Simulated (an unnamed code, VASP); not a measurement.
# IrO2 in two plane-wave programs

Wanted: the spread between two codes on one cell, functional and k mesh.

Main program and level: unnamed code; plane waves, with VASP 6.6.1 beside it; zone-centre phonons at PBEsol.

The database entry behind the starting cell is an old determination (1926), so it need not match the best structure at ambient conditions.

### 1. Starting point

The structure is tetragonal, space group P4_2/mnm (No. 136). Conventional cell: a = 4.485 Å, b = 4.485 Å, c = 3.165 Å, α = 90.00°, β = 90.00°, γ = 90.00°. Nearest to Ir lie 6 O at 1.96 to 1.99 Å. O has 3 Ir at 1.96 to 1.99 Å nearest. Farther neighbours and most contacts between anions are not listed.

### 2. VASP: zone-centre phonons, PBEsol

Second derivatives magnify differences that forces hide, and they need a tight electronic threshold.

Lines of VASP's logs that name or quote its potential files are left out.

INCAR reads:

```
SYSTEM = IrO2
PREC = Accurate
ENCUT = 520
EDIFF = 1E-08
NELM = 100
ISMEAR = 1
SIGMA = 0.15
LREAL = .FALSE.
ALGO = Normal
GGA = PS
NBANDS = 27
LASPH = .TRUE.
LORBIT = 11
LWAVE = .FALSE.
LCHARG = .FALSE.
KPAR = 8
IBRION = 6
NFREE = 2
POTIM = 0.015
NSW = 1
ISIF = 2
```

POSCAR reads:

```
IrO2
1.0
    4.4846266784      0.0000000000      0.0000000000
    0.0000000000      4.4846266784      0.0000000000
    0.0000000000      0.0000000000      3.1645221648
Ir O
2 4
Direct
    0.5000000000      0.5000000000      0.5000000000
    0.0000000000      0.0000000000      0.0000000000
    0.8088744195      0.1911255805      0.5000000000
    0.6911255805      0.6911255805      0.0000000000
    0.1911255805      0.8088744195      0.5000000000
    0.3088744195      0.3088744195      0.0000000000
```

KPOINTS reads:

```
Automatic mesh
0
Gamma
8 8 12
0 0 0
```

Potentials, in the order of the species: Ir and O (PBE family, release 64).

Command:

```bash
> mpirun -np 8 vasp_std
```

Numbers of over 12 decimals in the logs are rounded to 6 here.

The log of the run:

```text
[banner, memory and clock lines left out]
running    8 mpi-ranks, on    1 nodes
 distrk:  each k-point on    1 cores,    8 groups
 distr:  one band on    1 cores,    1 groups

 POSCAR found type information on POSCAR IrO
 POSCAR found :  2 types and       6 ions
|                                                                             |
|           W    W    AA    RRRRR   N    N  II  N    N   GGGG   !!!           |
|           W    W   A  A   R    R  NN   N  II  NN   N  G    G  !!!           |
|           W    W  A    A  R    R  N N  N  II  N N  N  G       !!!           |
|           W WW W  AAAAAA  RRRRR   N  N N  II  N  N N  G  GGG   !            |
|           WW  WW  A    A  R   R   N   NN  II  N   NN  G    G                |
|           W    W  A    A  R    R  N    N  II  N    N   GGGG   !!!           |
|                                                                             |
|     For optimal performance we recommend to set                             |
|       NCORE = 2 up to number-of-cores-per-socket                            |
|     NCORE specifies how many cores store one orbital (NPAR=cpu/NCORE).      |
|     This setting can greatly improve the performance of VASP for DFT.       |
|     The default, NCORE=1 might be grossly inefficient on modern             |
|     multi-core architectures or massively parallel machines. Do your        |
|     Unfortunately you need to use the default for GW and RPA                |
|     calculations (for HF NCORE is supported but not extensively tested      |
|     yet).                                                                   |
|                                                                             |

|                                                                             |
|               ----> ADVICE to this user running VASP <----                  |
|                                                                             |
|     You enforced a specific xc type in the INCAR file but a different       |
|     [... a line on the potential file left out ...]
|     I HOPE YOU KNOW WHAT YOU ARE DOING!                                     |
|                                                                             |

 LDA part: xc-table for (Slater+PW92), standard interpolation
 POSCAR, INCAR and KPOINTS ok, starting setup
 FFT: planning ... GRIDC
 FFT: planning ... GRID_SOFT
 FFT: planning ... GRID
 WAVECAR not read
 entering main loop
       N       E                     dE             d eps       ncg     rms          rms(c)
DAV:   1     0.460544069551E+03    0.46054E+03   -0.21392E+04  5678   0.155E+03
DAV:   2    -0.706623896131E+00   -0.46125E+03   -0.44517E+03  5784   0.444E+02
DAV:   3    -0.509479192320E+02   -0.50241E+02   -0.48324E+02  7511   0.151E+02
DAV:   4    -0.528262990942E+02   -0.18784E+01   -0.18614E+01  6727   0.290E+01
DAV:   5    -0.528731591258E+02   -0.46860E-01   -0.46802E-01  7426   0.455E+00    0.488E+01
DAV:   6    -0.462925469903E+02    0.65806E+01   -0.33245E+01  8451   0.563E+01    0.213E+01
DAV:   7    -0.456968276670E+02    0.59572E+00   -0.45154E+00  8543   0.269E+01    0.149E+01
DAV:   8    -0.455641510002E+02    0.13268E+00   -0.53805E-01  8667   0.871E+00    0.690E-01
DAV:   9    -0.455597311377E+02    0.44199E-02   -0.33590E-02  6017   0.134E+00    0.407E-01
DAV:  10    -0.455575435892E+02    0.21875E-02   -0.10138E-02  7221   0.107E+00    0.324E-01
DAV:  11    -0.455573998352E+02    0.14375E-03   -0.96704E-04  7900   0.257E-01    0.722E-02
DAV:  12    -0.455573951141E+02    0.47211E-05   -0.83492E-05  6501   0.726E-02    0.779E-03
DAV:  13    -0.455573948594E+02    0.25465E-06   -0.59411E-06  8588   0.286E-02    0.557E-03
DAV:  14    -0.455573945067E+02    0.35267E-06   -0.55482E-07  8627   0.938E-03    0.105E-03
DAV:  15    -0.455573944396E+02    0.67152E-07   -0.65650E-08  6602   0.187E-03    0.270E-04
DAV:  16    -0.455573944393E+02    0.27103E-09   -0.19575E-09  3375   0.384E-04
   1 F= -.45557394E+02 E0= -.45558272E+02  d E =0.263369E-02
[... from here on, the cycles between the ionic steps are left out ...]
   2 F= -.45553078E+02 E0= -.45553953E+02  d E =0.262343E-02
   3 F= -.45553078E+02 E0= -.45553953E+02  d E =0.262343E-02
   4 F= -.45552679E+02 E0= -.45553547E+02  d E =0.260215E-02
   5 F= -.45552679E+02 E0= -.45553547E+02  d E =0.260213E-02
   6 F= -.45555243E+02 E0= -.45556103E+02  d E =0.257961E-02
   7 F= -.45555240E+02 E0= -.45556130E+02  d E =0.266859E-02
   8 F= -.45554766E+02 E0= -.45555633E+02  d E =0.260087E-02
 Finite differences progress:
  Degree of freedom:   4/  4
  Displacement:        1/  2
  Total:               7/  8
 bond charge predicted
       N       E                     dE             d eps       ncg     rms          rms(c)
DAV:   1    -0.455491821836E+02    0.55840E-02   -0.36289E+00 11988   0.129E+01    0.406E-01
DAV:   2    -0.455549378053E+02   -0.57556E-02   -0.61189E-02 15053   0.197E+00    0.276E-01
DAV:   3    -0.455547947226E+02    0.14308E-03   -0.10536E-03 15114   0.234E-01    0.138E-01
DAV:   4    -0.455547676500E+02    0.27073E-04   -0.25264E-04 15550   0.137E-01    0.244E-02
DAV:   5    -0.455547684186E+02   -0.76858E-06   -0.59281E-05 14814   0.629E-02    0.153E-02
DAV:   6    -0.455547674989E+02    0.91968E-06   -0.13150E-05 18123   0.300E-02    0.112E-02
DAV:   7    -0.455547661925E+02    0.13064E-05   -0.43770E-06 16732   0.186E-02    0.265E-03
DAV:   8    -0.455547661849E+02    0.76216E-08   -0.77523E-07 14424   0.689E-03    0.814E-04
DAV:   9    -0.455547661910E+02   -0.60704E-08   -0.37484E-08 11932   0.144E-03
   9 F= -.45554766E+02 E0= -.45555633E+02  d E =0.260089E-02
 Finite differences progress:
  Degree of freedom:   4/  4
  Displacement:        2/  2
  Total:               8/  8
```

From OUTCAR (step 2):

```text
ion  position               nearest neighbor table
   1  0.500  0.500  0.500-   3 1.96   5 1.96   4 1.99   6 1.99   4 1.99   6 1.99
   2  0.000  0.000  0.000-   4 1.96   6 1.96   5 1.99   3 1.99   3 1.99   5 1.99
   3  0.809  0.191  0.500-   1 1.96   2 1.99   2 1.99
   4  0.691  0.691  0.000-   2 1.96   1 1.99   1 1.99
   5  0.191  0.809  0.500-   1 1.96   2 1.99   2 1.99
   6  0.309  0.309  0.000-   2 1.96   1 1.99   1 1.99

  LATTYP: Found a simple tetragonal cell.
 ALAT       =     4.4846266784
 C/A-ratio  =     0.7056378137

 Subroutine GETGRP returns: Found 16 space group operations
 (whereof  8 operations were pure point group operations)

The static configuration has the point symmetry D_2h.
 The point group associated with its full space group is D_4h.

 Found    105 irreducible k-points:

   k-points           NKPTS =    105   k-points in BZ     NKDIM =    105   number of bands    NBANDS=     27

   dimension x,y,z NGX =    36 NGY =   36 NGZ =   24
   dimension x,y,z NGXF=    72 NGYF=   72 NGZF=   48

   ENCUT  =  520.0 eV  38.22 Ry    6.18 a.u.   8.34  8.34  5.88*2*pi/ulx,y,z

   NELECT =      42.0000    total number of electrons

 k-points in reciprocal lattice and weights: Automatic mesh
   0.00000000  0.00000000  0.00000000       0.001
   0.12500000  0.00000000  0.00000000       0.005
   0.25000000  0.00000000  0.00000000       0.005
   0.37500000  0.00000000  0.00000000       0.005
   0.50000000  0.00000000  0.00000000       0.003
   0.12500000  0.12500000  0.00000000       0.005
   0.25000000  0.12500000  0.00000000       0.010
   0.37500000  0.12500000  0.00000000       0.010
   0.50000000  0.12500000  0.00000000       0.005
[...]
-----------------------------------------------------------------------------------
    total drift:                               -0.000098      0.000098     -0.000200

  FREE ENERGIE OF THE ION-ELECTRON SYSTEM (eV)
  ---------------------------------------------------
  free  energy   TOTEN  =       -45.5547661910 eV

  energy  without entropy=      -45.5573670779  energy(sigma->0) =      -45.55563315

 Eigenvectors and eigenvalues of the dynamical matrix
 ----------------------------------------------------

   1 f  =   22.749305 THz   142.938101 2PiTHz  758.835147 cm-1    94.083525 meV
             X         Y         Z           dx          dy          dz
      2.242313  2.242313  1.582261    -0.001448   -0.176836   -0.000000
      0.000000  0.000000  0.000000     0.061528   -0.187229    0.000000
      3.627500  0.857127  1.582261    -0.408132    0.374232   -0.000000
      3.099440  3.099440  0.000000     0.304010    0.256710    0.000000
      0.857127  3.627500  1.582261    -0.408132    0.374232    0.000000
      1.385186  1.385186  0.000000     0.304010    0.256710    0.000000

   2 f  =   22.749305 THz   142.938101 2PiTHz  758.835147 cm-1    94.083525 meV
             X         Y         Z           dx          dy          dz
      2.242313  2.242313  1.582261    -0.187229   -0.061528    0.000000
      0.000000  0.000000  0.000000    -0.176836    0.001448   -0.000000
      3.627500  0.857127  1.582261     0.256710   -0.304010    0.000000
      3.099440  3.099440  0.000000     0.374232    0.408132    0.000000
      0.857127  3.627500  1.582261     0.256710   -0.304010    0.000000
      1.385186  1.385186  0.000000     0.374232    0.408132    0.000000

   3 f  =   22.590470 THz   141.940110 2PiTHz  753.536972 cm-1    93.426635 meV
             X         Y         Z           dx          dy          dz
      2.242313  2.242313  1.582261     0.000000    0.000000    0.000000
      0.000000  0.000000  0.000000    -0.000000    0.000000    0.000000
      3.627500  0.857127  1.582261     0.353553   -0.353553   -0.000000
      3.099440  3.099440  0.000000    -0.353553   -0.353553    0.000000
      0.857127  3.627500  1.582261    -0.353553    0.353553    0.000000
      1.385186  1.385186  0.000000     0.353553    0.353553    0.000000

   4 f  =   22.345297 THz   140.399645 2PiTHz  745.358893 cm-1    92.412683 meV
             X         Y         Z           dx          dy          dz
      2.242313  2.242313  1.582261     0.000000    0.000000    0.000000
      0.000000  0.000000  0.000000     0.000000    0.000000    0.000000
      3.627500  0.857127  1.582261     0.353553   -0.353553   -0.000000
      3.099440  3.099440  0.000000     0.353553    0.353553   -0.000000
      0.857127  3.627500  1.582261    -0.353553    0.353553    0.000000
      1.385186  1.385186  0.000000    -0.353553   -0.353553   -0.000000

   5 f  =   21.534117 THz   135.302847 2PiTHz  718.300824 cm-1    89.057912 meV
             X         Y         Z           dx          dy          dz
      2.242313  2.242313  1.582261    -0.000000   -0.000000    0.123987
      0.000000  0.000000  0.000000    -0.000000   -0.000000   -0.123987
      3.627500  0.857127  1.582261    -0.000000    0.000000    0.492254
      3.099440  3.099440  0.000000    -0.000000   -0.000000   -0.492254
      0.857127  3.627500  1.582261    -0.000000    0.000000    0.492254
      1.385186  1.385186  0.000000     0.000000    0.000000   -0.492254

   6 f  =   21.045254 THz   132.231234 2PiTHz  701.994127 cm-1    87.036140 meV
             X         Y         Z           dx          dy          dz
      2.242313  2.242313  1.582261     0.000000    0.000000   -0.267179
      0.000000  0.000000  0.000000     0.000000    0.000000   -0.267179
      3.627500  0.857127  1.582261     0.000000    0.000000    0.462934
      3.099440  3.099440  0.000000     0.000000    0.000000    0.462934
      0.857127  3.627500  1.582261    -0.000000    0.000000    0.462934
      1.385186  1.385186  0.000000    -0.000000   -0.000000    0.462934

   7 f  =   17.289147 THz   108.630917 2PiTHz  576.703883 cm-1    71.502136 meV
             X         Y         Z           dx          dy          dz
      2.242313  2.242313  1.582261     0.000000    0.000000   -0.000000
      0.000000  0.000000  0.000000     0.000000    0.000000   -0.000000
      3.627500  0.857127  1.582261    -0.000000    0.000000   -0.690199
      3.099440  3.099440  0.000000     0.000000   -0.000000    0.153707
      0.857127  3.627500  1.582261     0.000000   -0.000000    0.690199
      1.385186  1.385186  0.000000    -0.000000   -0.000000   -0.153707

   8 f  =   17.289147 THz   108.630917 2PiTHz  576.703883 cm-1    71.502136 meV
             X         Y         Z           dx          dy          dz
      2.242313  2.242313  1.582261     0.000000    0.000000   -0.000000
      0.000000  0.000000  0.000000    -0.000000    0.000000   -0.000000
      3.627500  0.857127  1.582261     0.000000   -0.000000    0.153707
      3.099440  3.099440  0.000000     0.000000    0.000000    0.690199
      0.857127  3.627500  1.582261    -0.000000    0.000000   -0.153707
      1.385186  1.385186  0.000000    -0.000000   -0.000000   -0.690199

   9 f  =   11.027842 THz    69.289977 2PiTHz  367.849228 cm-1    45.607471 meV
             X         Y         Z           dx          dy          dz
      2.242313  2.242313  1.582261     0.000000   -0.000000    0.000000
      0.000000  0.000000  0.000000    -0.000000   -0.000000    0.000000
      3.627500  0.857127  1.582261    -0.353553   -0.353553   -0.000000
      3.099440  3.099440  0.000000    -0.353553    0.353553    0.000000
      0.857127  3.627500  1.582261     0.353553    0.353553    0.000000
      1.385186  1.385186  0.000000     0.353553   -0.353553    0.000000

  10 f  =   10.917764 THz    68.598336 2PiTHz  364.177414 cm-1    45.152224 meV
             X         Y         Z           dx          dy          dz
      2.242313  2.242313  1.582261    -0.213425    0.223440    0.000000
      0.000000  0.000000  0.000000    -0.030087    0.072667    0.000000
      3.627500  0.857127  1.582261    -0.050107   -0.041834    0.000000
      3.099440  3.099440  0.000000     0.472054   -0.471247    0.000000
      0.857127  3.627500  1.582261    -0.050107   -0.041834   -0.000000
      1.385186  1.385186  0.000000     0.472054   -0.471247    0.000000

  11 f  =   10.917764 THz    68.598336 2PiTHz  364.177414 cm-1    45.152224 meV
             X         Y         Z           dx          dy          dz
      2.242313  2.242313  1.582261    -0.072667   -0.030087   -0.000000
      0.000000  0.000000  0.000000    -0.223440   -0.213425    0.000000
      3.627500  0.857127  1.582261     0.471247    0.472054    0.000000
      3.099440  3.099440  0.000000     0.041834   -0.050107   -0.000000
      0.857127  3.627500  1.582261     0.471247    0.472054    0.000000
      1.385186  1.385186  0.000000     0.041834   -0.050107    0.000000

  12 f  =    7.115406 THz    44.707415 2PiTHz  237.344399 cm-1    29.426942 meV
             X         Y         Z           dx          dy          dz
      2.242313  2.242313  1.582261     0.270075    0.659538   -0.000000
      0.000000  0.000000  0.000000    -0.224708   -0.642295   -0.000000
      3.627500  0.857127  1.582261    -0.065552   -0.084217    0.000000
      3.099440  3.099440  0.000000    -0.012863    0.054415   -0.000000
      0.857127  3.627500  1.582261    -0.065552   -0.084217    0.000000
      1.385186  1.385186  0.000000    -0.012863    0.054415   -0.000000

  13 f  =    7.115406 THz    44.707415 2PiTHz  237.344399 cm-1    29.426942 meV
             X         Y         Z           dx          dy          dz
      2.242313  2.242313  1.582261     0.642295   -0.224708    0.000000
      0.000000  0.000000  0.000000    -0.659538    0.270075   -0.000000
      3.627500  0.857127  1.582261    -0.054415   -0.012863    0.000000
      3.099440  3.099440  0.000000     0.084217   -0.065552    0.000000
      0.857127  3.627500  1.582261    -0.054415   -0.012863   -0.000000
      1.385186  1.385186  0.000000     0.084217   -0.065552    0.000000
    [... 42 further lines ...]
      3.099440  3.099440  0.000000    -0.000000   -0.000000    0.188924
      0.857127  3.627500  1.582261    -0.000000   -0.000000    0.188924
      1.385186  1.385186  0.000000    -0.000000   -0.000000    0.188924

 ELASTIC MODULI CONTR FROM IONIC RELAXATION (kBar)
 Direction    XX          YY          ZZ          XY          YZ          ZX
 --------------------------------------------------------------------------------
 XX        -186.9814    -72.2894    353.2863      0.0000      0.0000      0.0000
 YY         -72.2894   -186.9814    353.2863      0.0000     -0.0000     -0.0000
 ZZ         353.2863    353.2863   -962.7870     -0.0000      0.0000     -0.0000
 XY           0.0000     -0.0000     -0.0000    -44.2910      0.0000      0.0000
 YZ           0.0000     -0.0000      0.0000      0.0000   -670.9145     -0.0000
 ZX           0.0000     -0.0000     -0.0000      0.0000     -0.0000   -670.9533
 --------------------------------------------------------------------------------

 total charge
# of ion       s       p       d       tot
------------------------------------------
    1        0.631   0.844   6.893   8.367
    2        0.631   0.844   6.893   8.367
    3        1.548   3.442   0.000   4.990
    4        1.548   3.442   0.000   4.990
    5        1.548   3.442   0.000   4.990
    6        1.548   3.442   0.000   4.990
--------------------------------------------------
tot          7.453  15.456  13.786  36.695
```

This run has no spin polarisation, although Ir can carry a moment.

(Part 1 of 2 ends here.)

[Lines on the potential files, build, host, timing and source positions are cut from VASP's logs without a mark.]

[Logs are printed without paths, hosts, clocks, repeated set-up lines and the standing remarks that a program may print on its own settings, such as how far it seeks lower states.]

[Hosts, paths, dates, database ids (printed as entryN), source tags and the programs' standing remarks are cut or masked in the printed files.]
